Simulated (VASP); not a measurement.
# ScCd (Pm-3m) in VASP: notebook

One crystal, ScCd, is run at these levels: PBE, vdW-DF2, optB86b-vdW; tasks: single point, relaxation of cell and atoms.

Everything below comes from runs of VASP 6.6.1. Logs are shortened: lines on timing, memory, paths and dates and some standing lists are left out, and cuts for length are marked.

### 1 The crystal as given

It takes space group Pm-3m (No. 221, cubic). Conventional cell: a = 3.526 Å, b = 3.526 Å, c = 3.526 Å, α = 90.00°, β = 90.00°, γ = 90.00°. Cd (site symmetry m-3m) is surrounded by 8 Sc at 3.05 Å. Sc (site symmetry m-3m) is surrounded by 8 Cd at 3.05 Å.

The cell comes from a database or a generator and needn't be the stable form of this composition.

### 2 Single point, PBE

File run.py:

```python
from ase.calculators.vasp import Vasp
from ase.dft.bandgap import bandgap
from ase.io import read

atoms = read('ScCd.cif')
calc = Vasp(
    directory='calc',
    xc='pbe',
    pp='PBE',
    setups={'base': 'minimal', 'Cd': '_GW', 'Sc': '_sv_GW'},
    prec='Accurate',
    encut=550,
    ediff=1e-06,
    ismear=0,
    sigma=0.02,
    lreal=False,
    lasph=True,
    nelm=60,
    algo='Normal',
    isif=2,
    lwave=False,
    lcharg=False,
    kpts=[8, 8, 8],
    gamma=True,
)
atoms.calc = calc

print('energy (eV):', atoms.get_potential_energy())
print('free energy (eV):', atoms.get_potential_energy(force_consistent=True))
print('forces (eV/A):')
print(atoms.get_forces())
print('stress (eV/A^3, Voigt):', atoms.get_stress())
print('Fermi level (eV):', calc.get_fermi_level())
gap, top, bottom = bandgap(calc)
print('band gap (eV):', gap, 'from (spin, k, band)', top, 'to', bottom)
```

File ScCd.cif:

```cif
data_ScCd
_cell_length_a 3.52625559
_cell_length_b 3.52625559
_cell_length_c 3.52625559
_cell_angle_alpha 90.00000000
_cell_angle_beta 90.00000000
_cell_angle_gamma 90.00000000
_space_group_name_H-M_alt 'P1'
_space_group_name_Hall 'P 1'
_space_group_IT_number 1
loop_
_space_group_symop_operation_xyz
'x,y,z'
loop_
_atom_site_label
_atom_site_type_symbol
_atom_site_symmetry_multiplicity
_atom_site_Wyckoff_symbol
_atom_site_fract_x
_atom_site_fract_y
_atom_site_fract_z
_atom_site_occupancy
Cd1 Cd 1 a 0.0000000000 0.0000000000 0.0000000000 1
Sc1 Sc 1 a 0.5000000000 0.5000000000 0.5000000000 1
```

Potentials or basis: VASP PAW PBE potentials, release 64 (Cd_GW, Sc_sv_GW).

Command:

```console
> python run.py
```

Output:

```text
energy (eV): -10.03954795
free energy (eV): -10.0401347
forces (eV/A):
[[0. 0. 0.]
 [0. 0. 0.]]
stress (eV/A^3, Voigt): [-0.00320398 -0.00320398 -0.00320398  0.          0.          0.        ]
Fermi level (eV): 6.46099371
band gap (eV): 0.0 from (spin, k, band) (None, None, None) to (None, None, None)
```

OUTCAR:

```text
ENCUT = 550.000000
   EDIFF = 1.00e-06
   GGA = PE
   PREC = Accurate
   ISIF = 2
   ISMEAR = 0
   NELM = 60
   LASPH = .TRUE.
   LREAL = .FALSE.

 ion  position               nearest neighbor table
   1  0.000  0.000  0.000-   2 3.05   2 3.05   2 3.05   2 3.05   2 3.05   2 3.05   2 3.05   2 3.05

   2  0.500  0.500  0.500-   1 3.05   1 3.05   1 3.05   1 3.05   1 3.05   1 3.05   1 3.05   1 3.05

  LATTYP: Found a simple cubic cell.
 ALAT       =     3.5262555900

  Lattice vectors:

 A1 = (   3.5262555900,   0.0000000000,   0.0000000000)
 A2 = (   0.0000000000,   3.5262555900,   0.0000000000)
 A3 = (   0.0000000000,   0.0000000000,   3.5262555900)

Analysis of symmetry for initial positions (statically):
=====================================================================
 Subroutine PRICEL returns:
 Original cell was already a primitive cell.

 Routine SETGRP: Setting up the symmetry group for a
 simple cubic supercell.

 Subroutine GETGRP returns: Found 48 space group operations
 (whereof 48 operations were pure point group operations)
 out of a pool of 48 trial point group operations.

The static configuration has the point symmetry O_h .

Analysis of symmetry for dynamics (positions and initial velocities):
=====================================================================
 Subroutine PRICEL returns:
 Original cell was already a primitive cell.

 Routine SETGRP: Setting up the symmetry group for a
 simple cubic supercell.

 Subroutine GETGRP returns: Found 48 space group operations
 (whereof 48 operations were pure point group operations)
 out of a pool of 48 trial point group operations.

The dynamic configuration has the point symmetry O_h .

 Subroutine INISYM returns: Found 48 space group operations
 (whereof 48 operations are pure point group operations),
 and found     1 'primitive' translations

----------------------------------------------------------------------------------------

                                     Primitive cell

  volume of cell :      43.8471

  direct lattice vectors                    reciprocal lattice vectors
     3.526255590  0.000000000  0.000000000     0.283586931  0.000000000  0.000000000
     0.000000000  3.526255590  0.000000000     0.000000000  0.283586931  0.000000000
     0.000000000  0.000000000  3.526255590     0.000000000  0.000000000  0.283586931

  length of vectors
     3.526255590  3.526255590  3.526255590     0.283586931  0.283586931  0.283586931

  position of ions in fractional coordinates (direct lattice)
     0.000000000  0.000000000  0.000000000
     0.500000000  0.500000000  0.500000000

  ion indices of the primitive-cell ions
   primitive index   ion index
                 1           1
                 2           2

----------------------------------------------------------------------------------------

 KPOINTS: KPOINTS created by Atomic Simulation Env

Automatic generation of k-mesh.
 Grid dimensions read from file:
 generate k-points for:    8    8    8

 Generating k-lattice:

  Cartesian coordinates                     Fractional coordinates (reciprocal lattice)
     0.035448366  0.000000000  0.000000000     0.125000000  0.000000000  0.000000000
     0.000000000  0.035448366  0.000000000     0.000000000  0.125000000  0.000000000
     0.000000000  0.000000000  0.035448366     0.000000000  0.000000000  0.125000000

[... 41 lines left out ...]
   dimension x,y,z NGX =    28 NGY =   28 NGZ =   28
   dimension x,y,z NGXF=    56 NGYF=   56 NGZF=   56
   ions per type =               1   1
   NGX,Y,Z   is equivalent  to a cutoff of  13.20, 13.20, 13.20 a.u.
   NGXF,Y,Z  is equivalent  to a cutoff of  26.40, 26.40, 26.40 a.u.
 SYSTEM =  unknown system
   PREC   = accura    normal or accurate (medium, high low for compatibility)
   ISTART =      0    job   : 0-new  1-cont  2-samecut
   ICHARG =      2    charge: 1-file 2-atom 10-const
   ISPIN  =      1    spin polarized calculation?
   LNONCOLLINEAR =      F non collinear calculations
   LSORBIT =      F    spin-orbit coupling
   LASPH  =      T    aspherical Exc in radial PAW
   ENCUT  =  550.0 eV  40.42 Ry    6.36 a.u.   6.74  6.74  6.74*2*pi/ulx,y,z
   NELM   =     60;   NELMIN=  2; NELMDL= -5     # of ELM steps
   EDIFF  = 0.1E-05   stopping-criterion for ELM
   LREAL  =      F    real-space projection
   EDIFFG = 0.1E-04   stopping-criterion for IOM
   NSW    =      0    number of steps for IOM
   IBRION =     -1    ionic relax: 0-MD 1-quasi-New 2-CG
   NFREE  =      0    steps in history (QN), initial steepest desc. (CG)
   ISIF   =      2    stress and relaxation
   ISYM   =      2    0-nonsym 1-usesym 2-fastsym
   POTIM  = 0.5000    time-step for ionic-motion
   TEBEG  =    0.0;   TEEND  =   0.0 temperature during run
   PSTRESS=    0.0 pullay stress
   NELECT =      23.0000    total number of electrons
   NUPDOWN=      -1.0000    fix difference up-down
   EMIN   =  10.00;   EMAX   =-10.00  energy-range for DOS
   EFERMI =   0.00;   METHOD = LEGACY
   ISMEAR =     0;   SIGMA  =   0.02  broadening in eV -4-tet -1-fermi 0-gaus
   EFERMI_NEDOS =   21; number of points for ismear=-14 and -15
   IALGO  =     38    algorithm
   IMIX   =      4    mixing-type and parameters
     AMIX     =   0.40;   BMIX     =  1.00
     AMIX_MAG =   1.60;   BMIX_MAG =  1.00
  volume/ion in A,a.u.               =      21.92       147.95
  Fermi-wavevector in a.u.,A,eV,Ry     =   1.320293  2.494992 23.717317  1.743174
  Thomas-Fermi vector in A             =   2.450130
   LORBIT       =      0    0 simple, 1 ext, 2 COOP (PROOUT), +10 PAW based schemes
   GGA     = PE    functional components
   LHFCALC =     F    Hartree Fock is set to
   AEXX    =    0.0000 exact exchange contribution
   IVDW    =     0    specifies the selected vdW correction
   LEPSILON=     F    determine dielectric tensor
   LRPA    =     F    only Hartree local field effects (RPA)
 non-spin polarized calculation
 Gauss-broadening in eV      SIGMA  =   0.02
  energy-cutoff  :      550.00
  volume of cell :       43.85
 maximum number of plane-waves:      1328
 NGX is ok and might be reduce to    28
   NGX = 13   NGY = 13   NGZ = 13

 number of electron      23.0000004 magnetization

 Free energy of the ion-electron system (eV)
  ---------------------------------------------------
  ext. energy  EPLUGINS =         0.00000000
  ---------------------------------------------------
  free energy    TOTEN  =       -10.04013470 eV

  energy without entropy =      -10.03896120  energy(sigma->0) =      -10.03954795

 E-fermi :   6.4610     XC(G=0): -10.6807

 val. band max:        6.4503603122   @ k =   0.3750   0.2500   0.1250
 cond. band min:       6.4744339571   @ k =   0.1250   0.0000   0.0000
 fundamental gap:      0.0240736449
 Fermi energy:         6.4609937088

 k-point     1 :       0.0000    0.0000    0.0000
  band No.  band energies     occupation
      1     -43.6051      2.00000
      2     -22.1709      2.00000
      3     -22.1709      2.00000
      4     -22.1709      2.00000
      5      -2.4158      2.00000
      6      -2.4158      2.00000
      7      -1.9885      2.00000
      8      -1.9885      2.00000
      9      -1.9885      2.00000
     10      -0.8811      2.00000
     11       6.5814      0.00000
     12       6.5814      0.00000
     13       8.8194      0.00000
     14       8.8194      0.00000
[... 401 lines left out ...]
      2     -22.2609      2.00000
      3     -22.2447      2.00000
      4     -22.1688      2.00000
      5      -2.3867      2.00000
      6      -2.1760      2.00000
      7      -2.1613      2.00000
      8      -2.1530      2.00000
      9      -1.7721      2.00000
     10       3.1413      2.00000
     11       4.9414      2.00000
     12       5.9325      2.00000
     13       7.1475      0.00000
     14       8.3784      0.00000
     15       8.4056      0.00000

 [... further k-points ...]

------------------------ aborting loop because EDIFF is reached ----------------------------------------

  FORCE on cell =-STRESS in cart. coord.  units (eV):
  Direction    XX          YY          ZZ          XY          YZ          ZX
  --------------------------------------------------------------------------------------
  -------------------------------------------------------------------------------------
  Total        0.1404851      0.1404851      0.1404851      0.0000000      0.0000000     -0.0000000
  in kB        5.1333347      5.1333347      5.1333347      0.0000000      0.0000000     -0.0000000
  external PRESSURE =       5.1333347 kB  Pullay stress =       0.0000000 kB

 VOLUME and BASIS-vectors are now :
 -----------------------------------------------------------------------------
  energy-cutoff  :      550.00
  volume of cell :       43.85
      direct lattice vectors                 reciprocal lattice vectors
     3.526255590  0.000000000  0.000000000     0.283586931  0.000000000  0.000000000
     0.000000000  3.526255590  0.000000000     0.000000000  0.283586931  0.000000000
     0.000000000  0.000000000  3.526255590     0.000000000  0.000000000  0.283586931

 POSITION                                       TOTAL-FORCE (eV/Angst)
 -----------------------------------------------------------------------------------
      0.00000      0.00000      0.00000         0.000000      0.000000      0.000000
      1.76313      1.76313      1.76313         0.000000      0.000000      0.000000
 -----------------------------------------------------------------------------------
    total drift:                                0.000000      0.000000      0.000000

  FREE ENERGIE OF THE ION-ELECTRON SYSTEM (eV)
  ---------------------------------------------------
  free  energy   TOTEN  =       -10.0401346996 eV

  energy  without entropy=      -10.0389612038  energy(sigma->0) =      -10.03954795
```

INCAR:

```text
ENCUT = 550.000000
SIGMA = 0.020000
EDIFF = 1.00e-06
ALGO = Normal
GGA = PE
PREC = Accurate
ISIF = 2
ISMEAR = 0
NELM = 60
LASPH = .TRUE.
LCHARG = .FALSE.
LWAVE = .FALSE.
LREAL = .FALSE.
```

Wall time 71 s (1 thread of AMD EPYC, shared host); peak memory 0.17 GiB.

What came out:

| Quantity | Value |
| --- | --- |
| Free energy | -10.0401 eV |
| Pressure | 0.5 GPa |
| Band gap on the k mesh | none (metal or under the smearing width) |

Levels at points of the mesh, in eV from the Fermi level:
```
           k point  band 9  band 10  band 11  band 12  band 13  band 14  band 15
(0.00, 0.00, 0.00)   -8.45    -7.34     0.12     0.12     2.36     2.36     2.36
(0.50, 0.00, 0.00)   -8.41    -4.23    -3.61     0.13     0.91     0.91     2.28
(0.50, 0.50, 0.00)   -8.17    -3.13    -0.81    -0.81     0.20     1.80     1.80
(0.50, 0.50, 0.50)   -8.16    -1.53    -1.53    -1.53     1.23     2.97     2.97
```

(Continued in part 2 of 2.)
